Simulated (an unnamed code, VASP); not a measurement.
# Cross-check of AlN between VASP and the unnamed code

One calculation is typed for both programs; each brings its own data sets. How far apart do they land? The structure shown is the end of the unnamed-code relaxation below.

Main program and level: unnamed code; plane waves, with VASP 6.6.1 beside it; HSE06.

**1. Starting point**

It takes space group F-43m (No. 216, cubic). Conventional cell: a = 4.365 Å, b = 4.365 Å, c = 4.365 Å, α = 90.00°, β = 90.00°, γ = 90.00°. Nearest to Al lie 4 N at 1.89 Å. Nearest to N lie 4 Al at 1.89 Å. Farther neighbours and most contacts between anions are not listed.

**2. The unnamed code: relaxation, HSE06**

The unnamed code runs on its default PAW (the set named soft_2) files.

This run makes the geometry at which the two programs are then compared.

File input.yaml:

```yaml
crystal:
  lattice:
    - [0.0, 2.2015834495, 2.2015834495]
    - [2.2015834495, 0.0, 2.2015834495]
    - [2.2015834495, 2.2015834495, 0.0]
  atoms:
    - { symbol: Al, position: [0.0, 0.0, 0.0] }
    - { symbol: "N", position: [0.75, 0.75, 0.75] }
kpoints:
  mp_grid: { grid: [6, 6, 6] }
hamiltonian:
  xc: hse06
scf:
  occupations: { method: fixed }
output:
  forces: true
  stress: true
  eigenvalues: true
relax:
  adjacent_minimum: "off"
  f_tol: 0.001
  max_steps: 60
  cell: { stress_tol: 0.01 }
```

On the command line:

```sh
$ dft run input.yaml --threads 8 --pin off --max-ram 15360MiB --backend cpu --events-out ev --progress --plain --runs-dir out
```

Numbers of over 12 decimals in the logs are rounded to 6 here.

The log of the run:

```text
Engine: dft, aarch64-unknown-linux-gnu
Pseudopotentials: kind: paw
Pseudopotential: Al, paw, valence charge 3, recommended cutoff 420 eV (normal), Al.paw
Pseudopotential: N, paw, valence charge 5, recommended cutoff 420 eV (normal), N.paw
Functional definition: HSE06
  parameter a = 0.25
  parameter omega = 0.11/bohr
  exchange = pbe_x - a*pbe_x_sr(omega) + a*exact_x_sr(omega)
  correlation = pbe_c
davidson cushion auto → on  (no smearing: the cushion is to keep the highest requested band from converging to the state above it; pin scf.eigensolver.cushion to override)
Crystal: 2 atoms, lattice volume = 21.342 Å³
Basis set: ecut = 420 eV, 411 PW (Γ), exchange–correlation on 48×48×48 points (8 copies of the dense FFT grid, shifted against one another)
Bands: 8, of which v1, the nominal top of the filled ones, is band 4 counted from 1 (3 counted from 0)
Symmetry: 24 space group operations
Space group: F-43m (ITA 216), of the structure as read, at distance tolerance 2.8e-5 Å
k-points: 16 of 216 (time reversal used)
Non-local potential: Al, projectors of the file, l = 0: 2, l = 1: 2, l = 2: 1
Non-local potential: N, projectors of the file, l = 0: 2, l = 1: 2, l = 2: 1
PAW form: soft (Blöchl's): semilocal exchange-correlation on the pseudo side does not see the compensation charge
PAW frozen core: Al, regenerated for the run's functional, and the local potential with it (the file was generated under x = pbe(κ = 0.804, μ = 0.219515), c = pbe(β = 0.066725))
PAW frozen core: N, regenerated for the run's functional, and the local potential with it (the file was generated under x = pbe(κ = 0.804, μ = 0.219515), c = pbe(β = 0.066725))
PAW one-centre angular grid: Al, 110 points (default); XC on 64 Gauss nodes
PAW one-centre angular grid: N, 110 points (default); XC on 64 Gauss nodes
Initial density: superposition of atomic densities (neutral atoms: chi_scale 0, normalization atom), corrected by the library's trained network
Initial wavefunctions: pseudopotential atomic-orbital guess
Functional: x = pbe(κ = 0.804, μ = 0.219515), c = pbe(β = 0.066725), warm-up for x = pbe(κ = 0.804, μ = 0.219515) + 0.25 (exact − pbe) at short range (hse, ω = 0.207870 Å⁻¹), c = pbe(β = 0.066725); HSE06 as pw.x's `hse` composes it (authors' and Libxc's form: `xc: wpbeh`)
SCF iter   1: F=—  HF=-924.204512 eV  |F-HF|=—  |Δ(HF+E_count)|=         —  Δρ=9.74e-4  dr2=1.41e-4  ethr=1.77e-3  ⟨swp⟩=2.0  Hψ=1007  notcnv=0
preconditioner: auto → none  [insulator: Δε(μ)=3.317 eV  Ē_g=15.184 eV  n_scr=0 (ndim 8)  ℏωp=22.7 eV  f_vac=0.000]
SCF iter   2: F=-924.204588 eV  HF=-924.204574 eV  |F-HF|=1.33e-5  |Δ(HF+E_count)|=   6.22e-5  Δρ=4.69e-4  dr2=3.27e-5  ethr=1.76e-6  ⟨swp⟩=3.6  Hψ=444  notcnv=0
SCF 1 stopped early in 2 iterations: F = -924.204588 eV  dr2 = 3.27e-5
  greatest PAW one-centre occupation: 0.787 electrons in one spin orbital (limit 2), on the N atom at site 1 (counted from 0), in its partial waves of l = 0
Initial density: handed on by an earlier stage of this run
Initial wavefunctions: those handed on with the density
Functional: x = pbe(κ = 0.804, μ = 0.219515) + 0.25 (exact − pbe) at short range (hse, ω = 0.207870 Å⁻¹), c = pbe(β = 0.066725); HSE06 as pw.x's `hse` composes it (authors' and Libxc's form: `xc: wpbeh`)
Exchange kernel: α = 0.2500, screened, ω = 0.2079 Å⁻¹, Wigner–Seitz truncation, v(0) = 1041.2454 eV·Å³, q-mesh 6×6×6, nearest image of the exchange supercell L = 18.68 Å, pair-density grid 15×15×15, without the augmentation charges, whose exchange is taken in its separable form by FFT convolution over the k-point mesh (sized by the pseudopotential files, 18×18×18 at the most), smooth part of the exact exchange by density-matrix convolution
Frozen-core exchange: fock
SCF iter   1: F=—  HF=-924.649066 eV  |F-HF|=—  |Δ(HF+E_count)|=         —  Δρ=6.47e-3  dr2=4.41e-3  ethr=4.09e-6  ⟨swp⟩=6.5  Hψ=689  notcnv=0
preconditioner: auto → none  [insulator: Δε(μ)=4.492 eV  Ē_g=17.297 eV  n_scr=0 (ndim 8)  ℏωp=22.7 eV  f_vac=0.000]
SCF iter   2: F=—  HF=-924.647384 eV  |F-HF|=—  |Δ(HF+E_count)|=   1.68e-3  Δρ=2.85e-3  dr2=1.21e-3  ethr=4.09e-6  ⟨swp⟩=3.0  Hψ=448  notcnv=0
iter 3 solved again at ethr=8.99e-8 eV; its pass at ethr=4.09e-6 eV (dr2=7.20e-6 eV) is discarded
SCF iter   3: F=—  HF=-924.646987 eV  |F-HF|=—  |Δ(HF+E_count)|=   3.96e-4  Δρ=1.99e-4  dr2=2.98e-4  ethr=8.99e-8  ⟨swp⟩=3.1  Hψ=770  notcnv=0
SCF iter   4: F=—  HF=-924.649655 eV  |F-HF|=—  |Δ(HF+E_count)|=   2.67e-3  Δρ=5.35e-4  dr2=5.95e-5  ethr=8.68e-8  ⟨swp⟩=4.6  Hψ=587  notcnv=0
SCF iter   5: F=—  HF=-924.649641 eV  |F-HF|=—  |Δ(HF+E_count)|=   1.45e-5  Δρ=3.63e-5  dr2=4.36e-6  ethr=8.68e-8  ⟨swp⟩=3.0  Hψ=441  notcnv=0
[...]
Exchange kernel: α = 0.2500, screened, ω = 0.2079 Å⁻¹, Wigner–Seitz truncation, v(0) = 1040.7733 eV·Å³, q-mesh 6×6×6, nearest image of the exchange supercell L = 18.52 Å, pair-density grid 15×15×15, without the augmentation charges, whose exchange is taken in its separable form by FFT convolution over the k-point mesh (sized by the pseudopotential files, 18×18×18 at the most), smooth part of the exact exchange by density-matrix convolution
Frozen-core exchange: fock
iter 1 solved again at ethr=9.35e-8 eV; its pass at ethr=1.00e-1 eV (dr2=7.48e-6 eV) is discarded
[...]
SCF 16 converged in 4 iterations: F = -924.658826 eV  dr2 = 7.92e-14
  Residual-converged pass: ⟨swp⟩=3.0  Hψ=319  notcnv=0  max |occ|·‖R‖ = 9.4e-9 eV (tolerance 1.0e-8 eV)  dr2=7.67e-14  dr2_onsite=1.75e-15  max |Δocc| = 0.0e0
hybrid outer 2: dexx = +2.918e-11 eV, tail = 1.54e-12 eV, Δε = 8.93e-6 eV (about 1.96e-7 eV left of the loop's levels)
relax step   6: F+E_penalty+E_count = -924.65882579 eV  Δ(F+E_penalty+E_count) = -2.560e-5 eV  max|allowed force component| = 1.087e-16 eV/Å  Δτ_max = 0.0000 Å  P = -0.000 GPa  Ω = 20.797 Å³  energy of the carried Pulay correction = +2.279e-5 eV  (11 SCF iters, accepted)
Exchange kernel: α = 0.2500, screened, ω = 0.2079 Å⁻¹, Wigner–Seitz truncation, v(0) = 1040.7733 eV·Å³, q-mesh 6×6×6, nearest image of the exchange supercell L = 18.52 Å, pair-density grid 15×15×15, without the augmentation charges, whose exchange is taken in its separable form by FFT convolution over the k-point mesh (sized by the pseudopotential files, 18×18×18 at the most), smooth part of the exact exchange by density-matrix convolution
Frozen-core exchange: fock
iter 1 solved again at ethr=1.00e-12 eV; its pass at ethr=1.00e-1 eV (dr2=1.91e-13 eV) is discarded
SCF iter   1: F=—  HF=-924.658826 eV  |F-HF|=—  |Δ(HF+E_count)|=         —  Δρ=6.43e-8  dr2=5.64e-13  ethr=1.00e-12  ⟨swp⟩=10.9  Hψ=1159  notcnv=0  reapply=6
preconditioner: auto → none  [insulator: Δε(μ)=4.773 eV  Ē_g=17.844 eV  n_scr=0 (ndim 8)  ℏωp=23.0 eV  f_vac=0.000]
SCF iter   2: F=-924.658826 eV  HF=-924.658826 eV  |F-HF|=1.14e-13  |Δ(HF+E_count)|=    0.00e0  Δρ=1.58e-8  dr2=9.36e-14  ethr=1.00e-12  ⟨swp⟩=2.0  Hψ=320  notcnv=0
SCF 17 converged in 2 iterations: F = -924.658826 eV  dr2 = 9.36e-14
hybrid outer 1: dexx = +4.263e-14 eV, tail = 9.19e-14 eV
Exchange kernel: α = 0.2500, screened, ω = 0.2079 Å⁻¹, Wigner–Seitz truncation, v(0) = 1040.7733 eV·Å³, q-mesh 6×6×6, nearest image of the exchange supercell L = 18.52 Å, pair-density grid 15×15×15, without the augmentation charges, whose exchange is taken in its separable form by FFT convolution over the k-point mesh (sized by the pseudopotential files, 18×18×18 at the most), smooth part of the exact exchange by density-matrix convolution
Frozen-core exchange: fock
SCF iter   1: F=—  HF=-924.658826 eV  |F-HF|=—  |Δ(HF+E_count)|=         —  Δρ=1.43e-8  dr2=2.37e-14  ethr=1.00e-12  ⟨swp⟩=9.5  Hψ=649  notcnv=0
preconditioner: auto → none  [insulator: Δε(μ)=4.556 eV  Ē_g=17.575 eV  n_scr=0 (ndim 8)  ℏωp=23.0 eV  f_vac=0.000]
SCF iter   2: F=-924.658826 eV  HF=-924.658826 eV  |F-HF|=0.00e0  |Δ(HF+E_count)|=    0.00e0  Δρ=7.66e-9  dr2=3.55e-15  ethr=1.00e-12  ⟨swp⟩=2.0  Hψ=320  notcnv=0
SCF 18 converged in 2 iterations: F = -924.658826 eV  dr2 = 3.55e-15
  Residual-converged pass: ⟨swp⟩=2.1  Hψ=259  notcnv=0  max |occ|·‖R‖ = 9.0e-9 eV (tolerance 1.0e-8 eV)  dr2=3.58e-15  dr2_onsite=5.92e-16  max |Δocc| = 0.0e0
hybrid outer 2: dexx = +7.105e-15 eV, tail = 8.31e-15 eV, Δε = 2.27e-7 eV (about 2.27e-7 eV left of the loop's levels)
relax step   7: F+E_penalty+E_count = -924.65882579 eV  Δ(F+E_penalty+E_count) = -5.684e-13 eV  max|allowed force component| = 1.168e-16 eV/Å  Δτ_max = 0.0000 Å  P = -0.001 GPa  Ω = 20.797 Å³  stress off target by 9.73e-4 GPa  SCF on the basis re-selected at this cell (its energy is not comparable with the rows above)  (4 SCF iters)
basis re-selected at this cell: Δ(F+E_penalty+E_count) = -5.684e-13 eV, ΔP = -0.001 GPa vs the last step (what re-selecting the basis moved, of the pressure what is left beyond the Pulay correction that the steps carried, after the strain that the cell walked since its last selection, with what the two solves' SCF thresholds leave and, on support functions, any second-order correction that the steps lacked; it is no  [...]
hybrid SCF converged: 2 outer / 4 inner (+0 warm-up), last move |dexx| = 7.11e-15 eV, tail = 8.31e-15 eV
Stability not checked: this state was not tested for a lower state beside it, because the functional holds exact exchange (a hybrid, or Hartree-Fock), whose exchange loop this test does not read (fock_operator; see scf.lower_state_search)
Free energy (F): -924.658826 eV
Frozen-core exchange: fock
Harris-Foulkes:  -924.658826 eV  (|F-HF|=0.00e0)
Internal energy: -924.658826 eV  (E = F + TS)
E sigma→0 (E₀):  -924.658826 eV
Fermi energy:    6.056483 eV
--- Per-component energies (eV) ---
  E_band       = 4.234321
  E_kinetic    = 160.098647
  E_local      = -222.245363  (includes V_loc(G=0)·N_el)
  E_nonlocal   = 54.327051
  E_hartree    = 77.478086
  E_xc         = -82.623360
  E_vxc        = -86.965198  (∫ρ·V_xc dr)
  E_exx        = -17.929795  (= α·E_x^exact, valence–valence)
  E_paw        = -596.913360  (= ΣΔE_a)
  E_vpaw       = -20.077495  (= ΣTr[D̂ρ^β])
  E_aug_tail   = 0.000097  (compensation charges beyond the density's cutoff)
  E_ewald      = -296.783833
  E_core_change = -0.066995  (= ΣΔE_core)
  E_smearing   = -0.000000  (= −TS)
  E_closure    = -0.000000  (closes the sum)
  Σ components = -924.658826   (vs F -924.658826, Δ=0.00e0)
--- Forces (eV/Å), atoms counted from 1 ---
  atom   1  Al     0.00000000     0.00000000     0.00000000
  atom   2  N      0.00000000    -0.00000000    -0.00000000
  max |Σ_I F_I| component: 9.95e-17 eV/Å
--- Stress (GPa, compression-positive) ---
       -0.000973       0.000000       0.000000
        0.000000      -0.000973       0.000000
       -0.000000       0.000000      -0.000973
  P = ⅓ Tr σ = -0.0010 GPa (-0.010 kbar)
--- Band table (eV; the first three rows and the last of 16) ---
  k-point 0: bands = ["-10.3859", "6.0565", "6.0565", "6.0565", "11.6346", "20.3714", "20.3714", "20.3714"]
  k-point 1: bands = ["-9.9616", "4.0985", "5.9132", "5.9132", "13.1236", "19.4534", "20.5482", "20.5482"]
  k-point 2: bands = ["-8.9136", "1.1549", "5.6519", "5.6519", "14.6074", "18.2252", "19.4425", "19.4425"]
  k-point 15: bands = ["-7.4944", "1.3982", "3.0517", "3.4022", "12.6348", "17.9841", "20.8777", "21.1233"]
--- Relaxed structure (5 steps of the walk, 5 accepted, 2 SCFs on fresh bases) ---
  F+E_penalty+E_count = -924.65882579 eV   max|allowed force component| = 1.168e-16 eV/Å   (the final SCF, on the basis selected at the relaxed cell)
  cell:  # Å, volume = 20.7966 Å³
    - [0, 2.182667, 2.182667]
    - [2.182667, 0, 2.182667]
    - [2.182667, 2.182667, 0]
  atoms:
    - { symbol: Al, position: [0, 0, 0] }
    - { symbol: N, position: [0.75, 0.75, 0.75] }
```

Wall time 8.9 s (8 threads of Arm Neoverse V2, shared host); peak memory 0.67 GiB.

The column dr2 measures how far the density is from self-consistency, as an energy; F and HF (Harris–Foulkes) agree once it is small.

[end of part 1 of 2]

[Lines on the potential files, build, host, timing and source positions are cut from VASP's logs without a mark.]

[Logs are printed without paths, hosts, clocks, repeated set-up lines and the standing remarks that a program may print on its own settings, such as how far it seeks lower states.]

[Hosts, paths, dates, database ids (printed as entryN), source tags and the programs' standing remarks are cut or masked in the printed files.]

[VASP runs that did not converge can be left out without a line of their own.]
